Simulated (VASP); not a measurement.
# LiFeSiO4 (R-3) in VASP: electric field gradients with PBEsol+U

Aim: the electric field gradients of LiFeSiO4 with PBEsol+U.

All numbers are computed with VASP 6.6.1; they aren't measurements. Logs are shortened: lines on timing, memory, paths and dates and some standing lists are left out, and cuts for length are marked.

## 1. The cell of the first run

It takes space group R-3 (No. 148, trigonal). The conventional cell has a = 5.197 Å, b = 5.197 Å, c = 22.990 Å, α = 90.00°, β = 90.00°, γ = 120.00°. Fe (site symmetry 3) has 4 O at 1.80 to 1.91 Å within 2.4 Å. Within 2.1 Å of Si (site symmetry 3) lie 4 O at 1.62 to 1.65 Å. Within 2.2 Å of O (site symmetry 1) lie 1 Si at 1.65 Å and 1 Fe at 1.91 Å and 1 Li at 1.96 Å. Within 2.1 Å of O (site symmetry 3) lie 1 Si at 1.62 Å and 1 Fe at 1.80 Å. Within 2.6 Å of Li (site symmetry 3) lie 3 O at 1.96 Å.

## 2. Electric field gradients, PBEsol+U, collinear spin, ferromagnetic start

Input file INCAR:

```
SYSTEM = LiFeSiO4
PREC = Accurate
ENCUT = 520
EDIFF = 1E-8
ISMEAR = -1
SIGMA = 0.02
LREAL = .False.
LASPH = .True.
NELM = 150
ALGO = Normal
ISIF = 2
LWAVE = .False.
LCHARG = .False.
ISPIN = 2
MAGMOM = 5 5 0 0 0 0 0 0 0 0 0 0 0 0
LORBIT = 11
LMAXMIX = 4
LDAU = .True.
LDAUTYPE = 2
LDAUL = 2 -1 -1 -1
LDAUU = 4 0 0 0
LDAUJ = 0 0 0 0
LDAUPRINT = 1
GGA = PS
LEFG = .True.
NBANDS = 56
KPAR = 4
```

Input file KPOINTS:

```
Automatic mesh
0
Gamma
  6 6 6
  0 0 0
```

Input file POSCAR:

```
LiFeSiO4
1.0
    2.5984710225      1.5002279443      7.6631729138
   -2.5984710225      1.5002279443      7.6631729138
    0.0000000000     -3.0004558886      7.6631729138
Fe Si O Li
2 2 8 2
Direct
    0.2641253938      0.2641253938      0.2641253938
    0.7358746062      0.7358746062      0.7358746062
    0.5872052900      0.5872052900      0.5872052900
    0.4127947100      0.4127947100      0.4127947100
    0.4569575909      0.7250267302      0.1252139266
    0.6574572274      0.6574572274      0.6574572274
    0.3425427726      0.3425427726      0.3425427726
    0.5430424091      0.2749732698      0.8747860734
    0.8747860734      0.5430424091      0.2749732698
    0.7250267302      0.1252139266      0.4569575909
    0.2749732698      0.8747860734      0.5430424091
    0.1252139266      0.4569575909      0.7250267302
    0.8770827306      0.8770827306      0.8770827306
    0.1229172694      0.1229172694      0.1229172694
```

Potentials or basis: VASP PAW PBE potentials, release 64 (Fe, Si, O, Li_sv).

Started as:

```
$ cat potpaw_PBE.64/Fe/POTCAR potpaw_PBE.64/Si/POTCAR potpaw_PBE.64/O/POTCAR potpaw_PBE.64/Li_sv/POTCAR > POTCAR
$ mpirun -np 4 vasp_std > vasp.out
```

OUTCAR:

```text
SYSTEM = LiFeSiO4
   PREC = Accurate
   ENCUT = 520
   EDIFF = 1E-8
   ISMEAR = -1
   LREAL = .False.
   LASPH = .True.
   NELM = 150
   ISIF = 2
   ISPIN = 2
   LORBIT = 11
   GGA = PS

 ion  position               nearest neighbor table
   1  0.264  0.264  0.264-   7 1.80   8 1.91  11 1.91   9 1.91   3 3.01   3 3.01   3 3.01
   2  0.736  0.736  0.736-   6 1.80   5 1.91  10 1.91  12 1.91   4 3.01   4 3.01   4 3.01
   3  0.587  0.587  0.587-   6 1.62   8 1.65   9 1.65  11 1.65   1 3.01   1 3.01   1 3.01
   4  0.413  0.413  0.413-   7 1.62   5 1.65  12 1.65  10 1.65   2 3.01   2 3.01   2 3.01
   5  0.457  0.725  0.125-   4 1.65   2 1.91  14 1.96
   6  0.657  0.657  0.657-   3 1.62   2 1.80
   7  0.343  0.343  0.343-   4 1.62   1 1.80
   8  0.543  0.275  0.875-   3 1.65   1 1.91  13 1.96
   9  0.875  0.543  0.275-   3 1.65   1 1.91  13 1.96
  10  0.725  0.125  0.457-   4 1.65   2 1.91  14 1.96
  11  0.275  0.875  0.543-   3 1.65   1 1.91  13 1.96
  12  0.125  0.457  0.725-   4 1.65   2 1.91  14 1.96
  13  0.877  0.877  0.877-   9 1.96  11 1.96   8 1.96
  14  0.123  0.123  0.123-  12 1.96  10 1.96   5 1.96

  LATTYP: Found a trigonal (rhomboedric) cell.
 ALAT       =     8.2296387920
 COS(alpha) =     0.8006096187

  Lattice vectors:

 A1 = (   2.5984710225,   1.5002279443,   7.6631729138)
 A2 = (  -2.5984710225,   1.5002279443,   7.6631729138)
 A3 = (   0.0000000000,  -3.0004558886,   7.6631729138)

Analysis of symmetry for initial positions (statically):
=====================================================================
 Subroutine PRICEL returns:
 Original cell was already a primitive cell.

 Routine SETGRP: Setting up the symmetry group for a
 trigonal (rhombohedral) supercell.

 Subroutine GETGRP returns: Found  6 space group operations
 (whereof  6 operations were pure point group operations)
 out of a pool of 12 trial point group operations.

The static configuration has the point symmetry S_6 .

Analysis of symmetry for dynamics (positions and initial velocities):
=====================================================================
 Subroutine PRICEL returns:
 Original cell was already a primitive cell.

 Routine SETGRP: Setting up the symmetry group for a
 trigonal (rhombohedral) supercell.

 Subroutine GETGRP returns: Found  6 space group operations
 (whereof  6 operations were pure point group operations)
 out of a pool of 12 trial point group operations.

The dynamic configuration has the point symmetry S_6 .

Analysis of structural, dynamic, and magnetic symmetry:
=====================================================================
 Subroutine PRICEL returns:
 Original cell was already a primitive cell.

 Routine SETGRP: Setting up the symmetry group for a
 trigonal (rhombohedral) supercell.

 Subroutine GETGRP returns: Found  6 space group operations
 (whereof  6 operations were pure point group operations)
 out of a pool of 12 trial point group operations.

The overall configuration has the point symmetry S_6 .

 Subroutine INISYM returns: Found  6 space group operations
 (whereof  6 operations are pure point group operations),
 and found     1 'primitive' translations

----------------------------------------------------------------------------------------

                                     Primitive cell

  volume of cell :     179.2400

  direct lattice vectors                    reciprocal lattice vectors
     2.598471023  1.500227944  7.663172914     0.192420849  0.111094229  0.043498083
    -2.598471023  1.500227944  7.663172914    -0.192420849  0.111094229  0.043498083
     0.000000000 -3.000455889  7.663172914     0.000000000 -0.222188458  0.043498083

  length of vectors
     8.229638792  8.229638792  8.229638792     0.226406259  0.226406259  0.226406259

  position of ions in fractional coordinates (direct lattice)
     0.264125394  0.264125394  0.264125394
     0.735874606  0.735874606  0.735874606
     0.587205290  0.587205290  0.587205290
     0.412794710  0.412794710  0.412794710
     0.456957591  0.725026730  0.125213927
     0.657457227  0.657457227  0.657457227
     0.342542773  0.342542773  0.342542773
     0.543042409  0.274973270  0.874786073
     0.874786073  0.543042409  0.274973270
     0.725026730  0.125213927  0.456957591
     0.274973270  0.874786073  0.543042409
     0.125213927  0.456957591  0.725026730
     0.877082731  0.877082731  0.877082731
     0.122917269  0.122917269  0.122917269

  ion indices of the primitive-cell ions
   primitive index   ion index
[... 207 lines left out ...]
 cond. band min:       3.3910236512   @ k =  -0.3333   0.3333   0.0000
 fundamental gap:      2.7569932280
 Fermi energy:         1.1774206818

 spin component 1

 k-point     1 :       0.0000    0.0000    0.0000
  band No.  band energies     occupation
      1     -41.7063      1.00000
      2     -41.7049      1.00000
      3     -17.8518      1.00000
      4     -17.6257      1.00000
      5     -16.3979      1.00000
      6     -16.3979      1.00000
[... 2585 lines left out ...]
     50      10.0501      0.00000
     51      10.3178      0.00000

 [... further k-points ...]

 [bands above 51 left out]

------------------------ aborting loop because EDIFF is reached ----------------------------------------

  FORCE on cell =-STRESS in cart. coord.  units (eV):
  Direction    XX          YY          ZZ          XY          YZ          ZX
  --------------------------------------------------------------------------------------
  -------------------------------------------------------------------------------------
  Total       -1.3202383     -1.3202383     -0.3038154     -0.0000010     -0.0000000      0.0000000
  in kB      -11.8012474    -11.8012474     -2.7157224     -0.0000089     -0.0000000      0.0000000
  external PRESSURE =      -8.7727391 kB  Pullay stress =       0.0000000 kB

 VOLUME and BASIS-vectors are now :
 -----------------------------------------------------------------------------
  energy-cutoff  :      520.00
  volume of cell :      179.24
      direct lattice vectors                 reciprocal lattice vectors
     2.598471023  1.500227944  7.663172914     0.192420849  0.111094229  0.043498083
    -2.598471023  1.500227944  7.663172914    -0.192420849  0.111094229  0.043498083
     0.000000000 -3.000455889  7.663172914     0.000000000 -0.222188458  0.043498083

 POSITION                                       TOTAL-FORCE (eV/Angst)
 -----------------------------------------------------------------------------------
      0.00000      0.00000      6.07212        -0.000000      0.000000      0.009800
      0.00000      0.00000     16.91740        -0.000000      0.000000     -0.009800
      0.00000      0.00000     13.49957        -0.000000      0.000000     -0.021097
      0.00000      0.00000      9.48995        -0.000000      0.000000      0.021097
     -0.69657      1.39755     10.01729         0.029822      0.209468     -0.032712
      0.00000      0.00000     15.11463        -0.000000      0.000000      0.310883
      0.00000      0.00000      7.87489        -0.000000      0.000000     -0.310883
      0.69657     -1.39755     12.97223        -0.029822     -0.209468      0.032712
      0.86203      1.30202     12.97223         0.196315      0.078907      0.032712
      1.55860     -0.09553     10.01729         0.166493     -0.130561     -0.032712
     -1.55860      0.09553     12.97223        -0.166493      0.130561      0.032712
     -0.86203     -1.30202     10.01729        -0.196315     -0.078907     -0.032712
      0.00000      0.00000     20.16371        -0.000000      0.000000     -0.021267
      0.00000      0.00000      2.82581        -0.000000      0.000000      0.021267
 -----------------------------------------------------------------------------------
    total drift:                                0.000000     -0.000000      0.000000

  FREE ENERGIE OF THE ION-ELECTRON SYSTEM (eV)
  ---------------------------------------------------
  free  energy   TOTEN  =      -100.4720529141 eV

  energy  without entropy=     -100.4720529141  energy(sigma->0) =     -100.47205291

 Electric field gradients (V/A^2)
---------------------------------------------------------------------
 ion       V_xx      V_yy      V_zz      V_xy      V_xz      V_yz
---------------------------------------------------------------------
   1      30.289    30.289   -60.577    -0.000    -0.000    -0.000
   2      30.289    30.289   -60.577    -0.000    -0.000    -0.000
   3      -0.386    -0.386     0.773    -0.000    -0.000     0.000
   4      -0.386    -0.386     0.773     0.000    -0.000     0.000
   5     -11.856    44.957   -33.102   -10.258   -19.224     0.837
   6     -32.070   -32.070    64.140     0.000    -0.000     0.000
   7     -32.070   -32.070    64.140    -0.000    -0.000     0.000
   8     -11.856    44.957   -33.102   -10.258   -19.224     0.837
   9      21.871    11.231   -33.102    29.729     8.887   -17.067
  10      39.637    -6.536   -33.102   -19.472    10.337    16.230
  11      39.637    -6.536   -33.102   -19.472    10.337    16.230
  12      21.871    11.231   -33.102    29.729     8.887   -17.067
  13      -0.810    -0.810     1.620     0.000     0.000    -0.000
  14      -0.810    -0.810     1.620     0.000     0.000    -0.000
---------------------------------------------------------------------

 Electric field gradients after diagonalization (V/A^2)
 (convention: |V_zz| > |V_xx| > |V_yy|)
----------------------------------------------------------------------
 ion       V_xx      V_yy      V_zz     asymmetry (V_yy - V_xx)/ V_zz
----------------------------------------------------------------------
   1      30.289    30.289   -60.577       0.000
   2      30.289    30.289   -60.577       0.000
   3      -0.386    -0.386     0.773       0.000
   4      -0.386    -0.386     0.773       0.000
   5     -44.673    -2.310    46.983       0.902
   6     -32.070   -32.070    64.140       0.000
   7     -32.070   -32.070    64.140       0.000
   8     -44.673    -2.310    46.983       0.902
   9     -44.673    -2.310    46.983       0.902
  10     -44.673    -2.310    46.983       0.902
  11     -44.673    -2.310    46.983       0.902
  12     -44.673    -2.310    46.983       0.902
  13      -0.810    -0.810     1.620       0.000
  14      -0.810    -0.810     1.620       0.000
----------------------------------------------------------------------

           NMR quadrupolar parameters

 Cq : quadrupolar parameter    Cq=e*Q*V_zz/h
 eta: asymmetry parameters     (V_yy - V_xx)/ V_zz
 Q  : nuclear electric quadrupole moment in mb (millibarn)
----------------------------------------------------------------------
 ion       Cq(MHz)       eta       Q (mb)
----------------------------------------------------------------------
   1      -0.146       0.000       1.000
   2      -0.146       0.000       1.000
   3       0.002       0.000       1.000
   4       0.002       0.000       1.000
   5       0.114       0.902       1.000
   6       0.155       0.000       1.000
   7       0.155       0.000       1.000
   8       0.114       0.902       1.000
   9       0.114       0.902       1.000
  10       0.114       0.902       1.000
  11       0.114       0.902       1.000
  12       0.114       0.902       1.000
  13       0.004       0.000       1.000
  14       0.004       0.000       1.000
----------------------------------------------------------------------

 total charge

# of ion       s       p       d       tot
------------------------------------------
    1        0.428   0.621   5.901   6.950
    2        0.428   0.621   5.901   6.950
    3        0.665   1.001   0.000   1.667
    4        0.665   1.001   0.000   1.667
    5        1.551   3.549   0.000   5.101
    6        1.551   3.570   0.000   5.120
    7        1.551   3.570   0.000   5.120
    8        1.551   3.549   0.000   5.101
    9        1.551   3.549   0.000   5.101
   10        1.551   3.549   0.000   5.101
   11        1.551   3.549   0.000   5.101
   12        1.551   3.549   0.000   5.101
   13        2.016   0.051   0.000   2.067
   14        2.016   0.051   0.000   2.067
--------------------------------------------------
tot         18.628  31.782  11.801  62.210

 magnetization (x)

# of ion       s       p       d       tot
------------------------------------------
    1        0.016   0.070   4.131   4.217
    2        0.016   0.070   4.131   4.217
    3        0.007   0.015   0.000   0.022
    4        0.007   0.015   0.000   0.022
    5        0.006   0.126   0.000   0.132
    6        0.008   0.169   0.000   0.177
    7        0.008   0.169   0.000   0.177
    8        0.006   0.126   0.000   0.132
    9        0.006   0.126   0.000   0.132
   10        0.006   0.126   0.000   0.132
   11        0.006   0.126   0.000   0.132
   12        0.006   0.126   0.000   0.132
   13        0.001   0.001   0.000   0.002
   14        0.001   0.001   0.000   0.002
--------------------------------------------------
tot          0.098   1.269   8.262   9.630
```

Run time: 30 min. Hardware: 4 MPI ranks of AMD EPYC 7R43 (Zen 3), shared host; peak memory 1.2 GiB.

What came out:

```
Free energy                                           : -100.4721 eV
Largest force                                         : 0.311 eV/Å
Band gap on the k mesh                                : 2.76 eV, indirect (the least direct gap lies 1.6 meV higher)
Net moment                                            : 10.00 μB per cell
Site moments                                          : Fe +4.22; Si +0.02; O +0.13, +0.18; Li +0.00 μB
Valence electrons inside the program's atomic spheres : Fe 6.95; Si 1.67; O 5.10, 5.12; Li 2.07
```

Forces in eV/Å, atoms in the order of the input:
```
Fe   0.000  0.000  0.010
Fe   0.000  0.000 -0.010
Si   0.000  0.000 -0.021
Si   0.000  0.000  0.021
O    0.030  0.209 -0.033
O    0.000  0.000  0.311
O    0.000  0.000 -0.311
O   -0.030 -0.209  0.033
O    0.196  0.079  0.033
O    0.166 -0.131 -0.033
O   -0.166  0.131  0.033
O   -0.196 -0.079 -0.033
Li   0.000  0.000 -0.021
Li   0.000  0.000  0.021
```

Levels at points of the mesh, in eV from the valence-band top:
Spin up:
```
           k point  band 40  band 41  band 42  band 43  band 44  band 45  band 46  band 47  band 48  band 49
(0.00, 0.00, 0.00)    -0.28    -0.17    -0.17    -0.09    -0.09     4.36     6.71     7.87     9.27     9.27
(0.50, 0.00, 0.00)    -0.65    -0.23    -0.15    -0.08    -0.03     6.68     7.24     7.54     8.03     8.40
(0.50, 0.50, 0.00)    -0.59    -0.30    -0.11    -0.10    -0.05     7.00     7.15     7.36     7.93     8.05
(0.50, 0.50, 0.50)    -0.63    -0.17    -0.17    -0.04    -0.04     5.23     5.55     8.71     9.17     9.17
```
Spin down:
```
           k point  band 30  band 31  band 32  band 33  band 34  band 35  band 36  band 37  band 38  band 39
(0.00, 0.00, 0.00)    -1.47    -0.58    -0.58    -0.37    -0.37     2.97     2.97     2.99     2.99     3.01
(0.50, 0.00, 0.00)    -1.27    -0.68    -0.60    -0.37    -0.36     2.79     2.82     2.93     2.99     3.02
(0.50, 0.50, 0.00)    -1.21    -0.74    -0.51    -0.42    -0.39     2.79     2.80     2.94     2.97     3.03
(0.50, 0.50, 0.50)    -1.45    -0.72    -0.72    -0.37    -0.37     2.95     2.95     3.00     3.00     3.09
```

Electric field gradients, principal values (V/Å²):
| atom | least | middle | greatest (by size) |
| --- | --- | --- | --- |
| 1 Fe | 30.289 | 30.289 | -60.577 |
| 2 Fe | 30.289 | 30.289 | -60.577 |
| 3 Si | -0.386 | -0.386 | 0.773 |
| 4 Si | -0.386 | -0.386 | 0.773 |
| 5 O | -2.310 | -44.673 | 46.983 |
| 6 O | -32.070 | -32.070 | 64.140 |
| 7 O | -32.070 | -32.070 | 64.140 |
| 8 O | -2.310 | -44.673 | 46.983 |
| 9 O | -2.310 | -44.673 | 46.983 |
| 10 O | -2.310 | -44.673 | 46.983 |
| 11 O | -2.310 | -44.673 | 46.983 |
| 12 O | -2.310 | -44.673 | 46.983 |
| 13 Li | -0.810 | -0.810 | 1.620 |
| 14 Li | -0.810 | -0.810 | 1.620 |

Eigenvalues of the final occupation matrices:
| site | spin | trace | eigenvalues |
| --- | --- | --- | --- |
| site 1 d | 1 | 5.03 | 0.98 0.98 1.02 1.02 1.03 |
| site 1 d | 2 | 0.90 | 0.11 0.11 0.22 0.23 0.23 |
| site 2 d | 1 | 5.03 | 0.98 0.98 1.02 1.02 1.03 |
| site 2 d | 2 | 0.90 | 0.11 0.11 0.22 0.23 0.23 |

Caveat: the cutoff is under 1.25 times the usual one of these potentials, so pressure, stress and relaxed cells hold a basis-set (Pulay) error; without QUAD_EFG the Cq values of the log hold for a quadrupole moment of 1 mb, not for the nuclei; the PAW data sets were made with another functional, which shifts forces and pressure a little; only a ferromagnetic start was run, and an antiferromagnetic order may lie lower in energy.
